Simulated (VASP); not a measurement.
## Al: relaxation of the atoms with PBE+D3(BJ)

Slab: Al, a slab with vacuum.

```
CELL_PARAMETERS angstrom
2.81573 0.00000 0.00000
0.00000 2.81573 0.00000
0.00000 0.00000 17.98204
ATOMIC_POSITIONS crystal
Al 0.50000 0.50000 0.38928
Al 0.00000 0.00000 0.50000
Al 0.50000 0.50000 0.61072
```

* Program: VASP 6.6.1
* Task: relaxation of the atoms
* Functional: PBE
* Dispersion: D3(BJ)
* Potentials or basis: VASP PAW PBE potentials, release 64 (Al)
* Cutoff: 520 eV
* k mesh: 10 × 10 × 1
* Occupations: gaussian, width 0.1 eV
* Spin: no spin polarisation
* Dipole correction: yes
* Atoms held fixed (from 0): [0]
* Further INCAR settings: ALGO = Normal; EDIFF = 1e-06; IBRION = 2; EDIFFG = -0.03; NSW = 70

- Energy gained by relaxing: 9.5 meV/atom
- Ionic steps: 6
- Dispersion energy per atom: -0.216 eV

The path:
```
step  energy change (eV)  largest force on free atoms (eV/Å)  pressure (GPa)
   1              0.0000                              0.3941           -0.62
   2             -0.0067                              0.3092           -0.70
   3             -0.0177                              0.2148           -0.94
   4             -0.0186                              0.2639           -1.02
   5             -0.0239                              0.1744           -1.10
   6             -0.0286                              0.0224           -1.25
```

Final structure:
```cif
data_structure
_symmetry_space_group_name_H-M 'P 1'
_symmetry_Int_Tables_number 1
_cell_length_a 2.8157
_cell_length_b 2.8157
_cell_length_c 17.9820
_cell_angle_alpha 90.000
_cell_angle_beta 90.000
_cell_angle_gamma 90.000
_cell_volume 142.57
loop_
_atom_site_label
_atom_site_type_symbol
_atom_site_fract_x
_atom_site_fract_y
_atom_site_fract_z
_atom_site_occupancy
Al1 Al 0.50000 0.50000 0.38928 1
Al2 Al 0.00000 0.00000 0.50438 1
Al3 Al 0.50000 0.50000 0.61906 1
```

Levels at points of the mesh, in eV from the Fermi level:
```csv
k point,band 1,band 2,band 3,band 4,band 5,band 6,band 7,band 8
"(0.00, 0.00, 0.00)",-10.30,-8.15,-4.87,-1.86,1.96,3.95,4.35,6.31
"(0.50, 0.00, 0.00)",-5.79,-5.66,-3.67,-3.59,-0.74,0.00,2.03,3.12
"(0.50, 0.50, 0.00)",-1.94,-1.94,-0.64,-0.25,0.05,0.05,1.59,1.79
```

Wall time 110 s on 1 thread of Intel(R) Xeon(R) Platinum 8259CL CPU @ 2.50GHz (Skylake/Cascade Lake) (shared host), peak memory 0.27 GiB.
